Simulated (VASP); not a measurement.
# NaAg2 (Fd-3m) in VASP: a series of runs

The runs below take NaAg2 through relaxation of cell and atoms, with PBEsol.

Everything below comes from runs of VASP 6.6.1. Logs are shortened: lines on timing, memory, paths and dates and some standing lists are left out, and cuts for length are marked.

## (1) The cell of the first run

The structure is cubic, space group Fd-3m (No. 227). The conventional cell has a = 7.923 Å, b = 7.923 Å, c = 7.923 Å, α = 90.00°, β = 90.00°, γ = 90.00°. Na (site symmetry -43m) has 12 Ag at 3.28 Å and 4 Na at 3.43 Å within 4.3 Å. Within 3.7 Å of Ag (site symmetry -3m) lie 6 Ag at 2.80 Å and 6 Na at 3.28 Å.

## (2) Relaxation of cell and atoms, PBEsol

Contents of INCAR:

```
SYSTEM = NaAg2
ALGO = Normal
EDIFF = 1E-7
EDIFFG = -0.02
ENCUT = 600
GGA = PS
IBRION = 2
ISIF = 3
ISMEAR = -1
LASPH = .True.
LCHARG = .False.
LREAL = .False.
LWAVE = .False.
NELM = 60
NSW = 80
PREC = Accurate
SIGMA = 0.1
```

Contents of KPOINTS:

```
k-points
0
Gamma
  5 5 5
  0 0 0
```

Contents of POSCAR:

```
NaAg2
1.0
    0.0000000000      3.9615000000      3.9615000000
    3.9615000000      0.0000000000      3.9615000000
    3.9615000000      3.9615000000      0.0000000000
Na Ag
2 4
Direct
    0.0000000000      0.0000000000      0.0000000000
    0.2500000000      0.2500000000      0.2500000000
    0.6250000000      0.6250000000      0.6250000000
    0.1250000000      0.6250000000      0.6250000000
    0.6250000000      0.6250000000      0.1250000000
    0.6250000000      0.1250000000      0.6250000000
```

Potentials or basis: VASP PAW PBE potentials, release 64 (Na_pv, Ag).

Launch:

```bash
> cat potpaw_PBE.64/Na_pv/POTCAR potpaw_PBE.64/Ag/POTCAR > POTCAR
> mpirun -np 1 vasp_std > vasp.out
```

OUTCAR:

```text
SYSTEM = NaAg2
   EDIFF = 1E-7
   EDIFFG = -0.02
   ENCUT = 600
   GGA = PS
   IBRION = 2
   ISIF = 3
   ISMEAR = -1
   LASPH = .True.
   LREAL = .False.
   NELM = 60
   NSW = 80
   PREC = Accurate

 ion  position               nearest neighbor table
   1  0.000  0.000  0.000-
   2  0.250  0.250  0.250-
   3  0.625  0.625  0.625-   4 2.80   5 2.80   6 2.80   5 2.80   6 2.80   4 2.80
   4  0.125  0.625  0.625-   3 2.80   5 2.80   6 2.80   3 2.80   5 2.80   6 2.80
   5  0.625  0.625  0.125-   3 2.80   3 2.80   4 2.80   6 2.80   6 2.80   4 2.80
   6  0.625  0.125  0.625-   3 2.80   5 2.80   3 2.80   4 2.80   5 2.80   4 2.80

  LATTYP: Found a face centered cubic cell.
 ALAT       =     7.9230000000

  Lattice vectors:

 A1 = (   0.0000000000,   3.9615000000,   3.9615000000)
 A2 = (   3.9615000000,   0.0000000000,   3.9615000000)
 A3 = (   3.9615000000,   3.9615000000,   0.0000000000)

Analysis of symmetry for initial positions (statically):
=====================================================================
 Subroutine PRICEL returns:
 Original cell was already a primitive cell.

 Routine SETGRP: Setting up the symmetry group for a
 face centered cubic supercell.

 Subroutine GETGRP returns: Found 48 space group operations
 (whereof 24 operations were pure point group operations)
 out of a pool of 48 trial point group operations.

The static configuration has the point symmetry T_d .
 The point group associated with its full space group is O_h .

Analysis of symmetry for dynamics (positions and initial velocities):
=====================================================================
 Subroutine PRICEL returns:
 Original cell was already a primitive cell.

 Routine SETGRP: Setting up the symmetry group for a
 face centered cubic supercell.

 Subroutine GETGRP returns: Found 48 space group operations
 (whereof 24 operations were pure point group operations)
 out of a pool of 48 trial point group operations.

The dynamic configuration has the point symmetry T_d .
 The point group associated with its full space group is O_h .

 Subroutine INISYM returns: Found 48 space group operations
 (whereof 24 operations are pure point group operations),
 and found     1 'primitive' translations

----------------------------------------------------------------------------------------

                                     Primitive cell

  volume of cell :     124.3395

  direct lattice vectors                    reciprocal lattice vectors
     0.000000000  3.961500000  3.961500000    -0.126214818  0.126214818  0.126214818
     3.961500000  0.000000000  3.961500000     0.126214818 -0.126214818  0.126214818
     3.961500000  3.961500000  0.000000000     0.126214818  0.126214818 -0.126214818

  length of vectors
     5.602407027  5.602407027  5.602407027     0.218610477  0.218610477  0.218610477

  position of ions in fractional coordinates (direct lattice)
     0.000000000  0.000000000  0.000000000
     0.250000000  0.250000000  0.250000000
     0.625000000  0.625000000  0.625000000
     0.125000000  0.625000000  0.625000000
     0.625000000  0.625000000  0.125000000
     0.625000000  0.125000000  0.625000000

  ion indices of the primitive-cell ions
   primitive index   ion index
                 1           1
                 2           2
                 3           3
                 4           4
                 5           5
                 6           6

[... 63 lines left out ...]
   ISYM   =      2    0-nonsym 1-usesym 2-fastsym
   POTIM  = 0.5000    time-step for ionic-motion
   TEBEG  =    0.0;   TEEND  =   0.0 temperature during run
   PSTRESS=    0.0 pullay stress
   NELECT =      58.0000    total number of electrons
   NUPDOWN=      -1.0000    fix difference up-down
   EMIN   =  10.00;   EMAX   =-10.00  energy-range for DOS
   EFERMI =   0.00;   METHOD = LEGACY
   ISMEAR =    -1;   SIGMA  =   0.10  broadening in eV -4-tet -1-fermi 0-gaus
   EFERMI_NEDOS =   21; number of points for ismear=-14 and -15
   IALGO  =     38    algorithm
   IMIX   =      4    mixing-type and parameters
     AMIX     =   0.40;   BMIX     =  1.00
     AMIX_MAG =   1.60;   BMIX_MAG =  1.00
  volume/ion in A,a.u.               =      20.72       139.85
  Fermi-wavevector in a.u.,A,eV,Ry     =   1.269642  2.399275 21.932455  1.611990
  Thomas-Fermi vector in A             =   2.402672
   LORBIT       =      0    0 simple, 1 ext, 2 COOP (PROOUT), +10 PAW based schemes
   GGA     = PS    functional components
   LHFCALC =     F    Hartree Fock is set to
   AEXX    =    0.0000 exact exchange contribution
   IVDW    =     0    specifies the selected vdW correction
   LEPSILON=     F    determine dielectric tensor
   LRPA    =     F    only Hartree local field effects (RPA)
 conjugate gradient relaxation of ions
 non-spin polarized calculation
  energy-cutoff  :      600.00
  volume of cell :      124.34
 maximum number of plane-waves:      4161
 NGX is ok and might be reduce to    48
   NGX = 23   NGY = 23   NGZ = 23

--------------------------------------- Ionic step        1  -------------------------------------------

 number of electron      58.0000006 magnetization

 Free energy of the ion-electron system (eV)
  ---------------------------------------------------
  ext. energy  EPLUGINS =         0.00000000
  ---------------------------------------------------
  free energy    TOTEN  =       -16.45862032 eV

  energy without entropy =      -16.43187973  energy(sigma->0) =      -16.44525003

------------------------ aborting loop because EDIFF is reached ----------------------------------------

  FORCE on cell =-STRESS in cart. coord.  units (eV):
  Direction    XX          YY          ZZ          XY          YZ          ZX
  --------------------------------------------------------------------------------------
  -------------------------------------------------------------------------------------
  Total       -1.3011872     -1.3011872     -1.3011872      0.0000000      0.0000000      0.0000000
  in kB      -16.7664599    -16.7664599    -16.7664599      0.0000000      0.0000000      0.0000000
  external PRESSURE =     -16.7664599 kB  Pullay stress =       0.0000000 kB

 VOLUME and BASIS-vectors are now :
 -----------------------------------------------------------------------------
  energy-cutoff  :      600.00
  volume of cell :      124.34
      direct lattice vectors                 reciprocal lattice vectors
     0.000000000  3.961500000  3.961500000    -0.126214818  0.126214818  0.126214818
     3.961500000  0.000000000  3.961500000     0.126214818 -0.126214818  0.126214818
     3.961500000  3.961500000  0.000000000     0.126214818  0.126214818 -0.126214818

 POSITION                                       TOTAL-FORCE (eV/Angst)
 -----------------------------------------------------------------------------------
      0.00000      0.00000      0.00000         0.000000     -0.000000      0.000000
      1.98075      1.98075      1.98075        -0.000000      0.000000      0.000000
      4.95188      4.95188      4.95188         0.000000      0.000000     -0.000000
      4.95188      2.97113      2.97113         0.000000      0.000000     -0.000000
      2.97113      2.97113      4.95188         0.000000      0.000000     -0.000000
      2.97113      4.95188      2.97113         0.000000      0.000000     -0.000000
 -----------------------------------------------------------------------------------
    total drift:                                0.000000      0.000000     -0.000000

  FREE ENERGIE OF THE ION-ELECTRON SYSTEM (eV)
  ---------------------------------------------------
  free  energy   TOTEN  =       -16.4586203225 eV

  energy  without entropy=      -16.4318797333  energy(sigma->0) =      -16.44525003

--------------------------------------- Ionic step        2  -------------------------------------------

 number of electron      57.9999983 magnetization

 Free energy of the ion-electron system (eV)
  ---------------------------------------------------
  ext. energy  EPLUGINS =         0.00000000
  ---------------------------------------------------
  free energy    TOTEN  =       -16.47917166 eV

  energy without entropy =      -16.45226447  energy(sigma->0) =      -16.46571806

 E-fermi :   5.2607     XC(G=0): -10.3080

 val. band max:        4.6312154710   @ k =   0.4000   0.2000   0.0000
 cond. band min:       5.3389881627   @ k =   0.4000   0.4000   0.0000
 fundamental gap:      0.7077726916
 Fermi energy:         5.2606740261

 k-point     1 :       0.0000    0.0000    0.0000
  band No.  band energies     occupation
      1     -18.8702      2.00000
      2     -18.8702      2.00000
      3     -18.8702      2.00000
      4     -18.8429      2.00000
      5     -18.8429      2.00000
      6     -18.8429      2.00000
[... 359 lines left out ...]
     33       8.9488      0.00000
     34      10.4853      0.00000

------------------------ aborting loop because EDIFF is reached ----------------------------------------

  FORCE on cell =-STRESS in cart. coord.  units (eV):
  Direction    XX          YY          ZZ          XY          YZ          ZX
  --------------------------------------------------------------------------------------
  -------------------------------------------------------------------------------------
  Total        0.0205345      0.0205345      0.0205345      0.0000000      0.0000000      0.0000000
  in kB        0.2730795      0.2730795      0.2730795      0.0000000      0.0000000      0.0000000
  external PRESSURE =       0.2730795 kB  Pullay stress =       0.0000000 kB

 VOLUME and BASIS-vectors are now :
 -----------------------------------------------------------------------------
  energy-cutoff  :      600.00
  volume of cell :      120.48
      direct lattice vectors                 reciprocal lattice vectors
    -0.000000000  3.920054310  3.920054310    -0.127549253  0.127549253  0.127549253
     3.920054310 -0.000000000  3.920054310     0.127549253 -0.127549253  0.127549253
     3.920054310  3.920054310  0.000000000     0.127549253  0.127549253 -0.127549253

 POSITION                                       TOTAL-FORCE (eV/Angst)
 -----------------------------------------------------------------------------------
      3.92005      7.84011      3.92005        -0.000000     -0.000000     -0.000000
      1.96003      1.96003      1.96003         0.000000      0.000000      0.000000
      4.90007      4.90007      4.90007        -0.000000     -0.000000      0.000000
      4.90007      2.94004      2.94004        -0.000000     -0.000000      0.000000
      2.94004      2.94004      4.90007        -0.000000     -0.000000      0.000000
      2.94004      4.90007      2.94004        -0.000000     -0.000000      0.000000
 -----------------------------------------------------------------------------------
    total drift:                                0.000000      0.000000     -0.000000

  FREE ENERGIE OF THE ION-ELECTRON SYSTEM (eV)
  ---------------------------------------------------
  free  energy   TOTEN  =       -16.4791716578 eV

  energy  without entropy=      -16.4522644674  energy(sigma->0) =      -16.46571806

 reached required accuracy - stopping structural energy minimisation
```

It took 60 s on 1 thread of Intel Xeon 6975P-C (Granite Rapids), shared host; peak memory 0.33 GiB.

Results:

| Quantity | Value |
| --- | --- |
| Free energy | -16.4792 eV |
| Relaxed volume | 20.08 Å³/atom |
| Relaxed cell | a = 5.544 Å, b = 5.544 Å, c = 5.544 Å, α = 60.00°, β = 60.00°, γ = 60.00° |
| Space group after relaxing (to 0.1 Å) | Fd-3m (No. 227) |
| Energy gained by relaxing | 3.4 meV/atom |
| Ionic steps | 2 |
| Pressure after relaxing | 0.0 GPa |
| Band gap on the k mesh | zero (bands 29 and 30 overlap by 1.78 eV) |

Step by step:
```
step  energy change (eV)  largest force (eV/Å)  pressure (GPa)  volume (Å³)
   1              0.0000                0.0000           -1.68       124.34
   2             -0.0206                0.0000            0.03       120.48
```

Final structure:
```cif
data_structure
_symmetry_space_group_name_H-M 'P 1'
_symmetry_Int_Tables_number 1
_cell_length_a 5.5438
_cell_length_b 5.5438
_cell_length_c 5.5438
_cell_angle_alpha 60.000
_cell_angle_beta 60.000
_cell_angle_gamma 60.000
_cell_volume 120.48
loop_
_atom_site_label
_atom_site_type_symbol
_atom_site_fract_x
_atom_site_fract_y
_atom_site_fract_z
_atom_site_occupancy
Na1 Na 0.00000 0.00000 0.00000 1
Na2 Na 0.25000 0.25000 0.25000 1
Ag1 Ag 0.62500 0.62500 0.62500 1
Ag2 Ag 0.12500 0.62500 0.62500 1
Ag3 Ag 0.62500 0.62500 0.12500 1
Ag4 Ag 0.62500 0.12500 0.62500 1
```

Levels at points of the mesh, in eV from the Fermi level:
```csv
k point,band 24,band 25,band 26,band 27,band 28,band 29,band 30,band 31,band 32,band 33
"(0.00, 0.00, 0.00)",-3.85,-2.89,-2.89,-2.89,0.32,1.01,1.01,1.01,3.16,3.16
```

Caveat: the PAW data sets were made with another functional, which shifts forces and pressure a little.

## (3) Relaxation of cell and atoms, PBEsol, target pressure 2 GPa, at which the enthalpy is minimised

Contents of INCAR:

```
PREC = Accurate
ENCUT = 600
EDIFF = 1E-6
ISMEAR = -1
SIGMA = 0.1
LREAL = F
LASPH = T
NELM = 100
ALGO = Normal
ISIF = 3
LWAVE = F
LCHARG = F
GGA = PS
IBRION = 2
NSW = 80
EDIFFG = -0.02
PSTRESS = 20.0
```

Contents of KPOINTS:

```
Automatic mesh
0
Gamma
  5 5 5
```

POSCAR is that of step 2.

Potentials or basis: VASP PAW PBE potentials, release 64 (Na_pv, Ag).

Launch:

```bash
> cat potpaw_PBE.64/Na_pv/POTCAR potpaw_PBE.64/Ag/POTCAR > POTCAR
> mpirun -np 1 vasp_std > vasp.out
```

OUTCAR:

```text
PREC = Accurate
   ENCUT = 600
   EDIFF = 1E-6
   ISMEAR = -1
   LREAL = F
   LASPH = T
   NELM = 100
   ISIF = 3
   GGA = PS
   IBRION = 2
   NSW = 80
   EDIFFG = -0.02
   PSTRESS = 20.0

 ion  position               nearest neighbor table
   1  0.000  0.000  0.000-
   2  0.250  0.250  0.250-
   3  0.625  0.625  0.625-   4 2.80   5 2.80   6 2.80   5 2.80   6 2.80   4 2.80
   4  0.125  0.625  0.625-   3 2.80   5 2.80   6 2.80   3 2.80   5 2.80   6 2.80
   5  0.625  0.625  0.125-   3 2.80   3 2.80   4 2.80   6 2.80   6 2.80   4 2.80
   6  0.625  0.125  0.625-   3 2.80   5 2.80   3 2.80   4 2.80   5 2.80   4 2.80

  LATTYP: Found a face centered cubic cell.
 ALAT       =     7.9230000000

  Lattice vectors:

 A1 = (   0.0000000000,   3.9615000000,   3.9615000000)
 A2 = (   3.9615000000,   0.0000000000,   3.9615000000)
 A3 = (   3.9615000000,   3.9615000000,   0.0000000000)

Analysis of symmetry for initial positions (statically):
=====================================================================
 Subroutine PRICEL returns:
 Original cell was already a primitive cell.

 Routine SETGRP: Setting up the symmetry group for a
 face centered cubic supercell.

 Subroutine GETGRP returns: Found 48 space group operations
 (whereof 24 operations were pure point group operations)
[... 146 lines left out ...]
 maximum number of plane-waves:      4161
 NGX is ok and might be reduce to    48
   NGX = 23   NGY = 23   NGZ = 23

--------------------------------------- Ionic step        1  -------------------------------------------

 number of electron      58.0000006 magnetization

 Free energy of the ion-electron system (eV)
  ---------------------------------------------------
  ext. energy  EPLUGINS =         0.00000000
  ---------------------------------------------------
  free energy    TOTEN  =       -16.45862065 eV

  energy without entropy =      -16.43188054  energy(sigma->0) =      -16.44525059

------------------------ aborting loop because EDIFF is reached ----------------------------------------

  FORCE on cell =-STRESS in cart. coord.  units (eV):
  Direction    XX          YY          ZZ          XY          YZ          ZX
  --------------------------------------------------------------------------------------
  -------------------------------------------------------------------------------------
  Total       -1.2966384     -1.2966384     -1.2966384      0.0000000      0.0000000     -0.0000000
  in kB      -16.7078465    -16.7078465    -16.7078465      0.0000000      0.0000000     -0.0000000
  external PRESSURE =     -36.7078465 kB  Pullay stress =      20.0000000 kB
[... 71 lines left out ...]
--------------------------------------- Ionic step        3  -------------------------------------------

 number of electron      57.9999996 magnetization

 Free energy of the ion-electron system (eV)
  ---------------------------------------------------
  ext. energy  EPLUGINS =         0.00000000
  ---------------------------------------------------
  free energy    TOTEN  =       -16.45654301 eV

  energy without entropy =      -16.42927902  energy(sigma->0) =      -16.44291101

 E-fermi :   5.5806     XC(G=0): -10.4642

 val. band max:        4.9117811842   @ k =   0.4000   0.2000   0.0000
 cond. band min:       5.6623405615   @ k =   0.4000   0.4000   0.0000
 fundamental gap:      0.7505593773
 Fermi energy:         5.5806221355

 k-point     1 :       0.0000    0.0000    0.0000
  band No.  band energies     occupation
      1     -18.5607      2.00000
      2     -18.5607      2.00000
      3     -18.5607      2.00000
      4     -18.5304      2.00000
      5     -18.5304      2.00000
      6     -18.5304      2.00000
[... 396 lines left out ...]
  energy  without entropy=      -16.4292790163  energy(sigma->0) =      -16.44291101

  enthalpy is  TOTEN    =       -14.9986168429 eV   P V=        1.4579261661

 reached required accuracy - stopping structural energy minimisation
```

OSZICAR:

```text
N       E                     dE             d eps       ncg     rms          rms(c)
DAV:   1     0.544757921116E+03    0.54476E+03   -0.31477E+04   680   0.205E+03
DAV:   2     0.164288820806E+02   -0.52833E+03   -0.51552E+03   712   0.494E+02
DAV:   3    -0.171113634134E+02   -0.33540E+02   -0.32871E+02   748   0.123E+02
[... 24 lines left out ...]
DAV:   3    -0.164570931768E+02    0.11113E-02   -0.23720E-03   726   0.362E-01    0.258E-01
DAV:   4    -0.164565578536E+02    0.53532E-03   -0.70991E-04   820   0.204E-01    0.176E-02
DAV:   5    -0.164565444657E+02    0.13388E-04   -0.40998E-05   716   0.570E-02    0.738E-03
DAV:   6    -0.164565428060E+02    0.16597E-05   -0.60726E-06   646   0.243E-02    0.261E-03
DAV:   7    -0.164565430089E+02   -0.20293E-06   -0.53337E-07   350   0.499E-03
   3 F= -.14998617E+02 E0= -.14984985E+02  d E =-.921273E-01
```

It took 74 s on 1 thread of Intel Xeon 6975P-C (Granite Rapids), shared host; peak memory 0.33 GiB.

What came out:

```yaml
Free_energy: -16.4565 eV
Relaxed_volume: 19.47 Å³/atom
Relaxed_cell: a = 5.487 Å, b = 5.487 Å, c = 5.487 Å, α = 60.00°, β = 60.00°, γ = 60.00°
Space_group_after_relaxing_to_0.1_Å: Fd-3m (No. 227)
Energy_change_on_relaxing_the_run_minimises_the_enthalpy: +0.3 meV/atom
Ionic_steps: 3
Pressure_after_relaxing: 2.0 GPa
Band_gap_on_the_k_mesh: zero (bands 29 and 30 overlap by 1.76 eV)
```

Step by step:
```
step  energy change (eV)  largest force (eV/Å)  pressure (GPa)  volume (Å³)
   1              0.0000                0.0000           -1.67       124.34
   2              0.0133                0.0000            2.49       115.99
   3              0.0021                0.0000            1.99       116.79
```

Final structure:
```cif
data_structure
_symmetry_space_group_name_H-M 'P 1'
_symmetry_Int_Tables_number 1
_cell_length_a 5.4867
_cell_length_b 5.4867
_cell_length_c 5.4867
_cell_angle_alpha 60.000
_cell_angle_beta 60.000
_cell_angle_gamma 60.000
_cell_volume 116.79
loop_
_atom_site_label
_atom_site_type_symbol
_atom_site_fract_x
_atom_site_fract_y
_atom_site_fract_z
_atom_site_occupancy
Na1 Na 0.00000 0.00000 0.00000 1
Na2 Na 0.25000 0.25000 0.25000 1
Ag1 Ag 0.62500 0.62500 0.62500 1
Ag2 Ag 0.12500 0.62500 0.62500 1
Ag3 Ag 0.62500 0.62500 0.12500 1
Ag4 Ag 0.62500 0.12500 0.62500 1
```

Caveat: the cell is relaxed towards a set pressure, so the run minimises the enthalpy, not the energy; the PAW data sets were made with another functional, which shifts forces and pressure a little.

(Continued in part 2 of 2.)
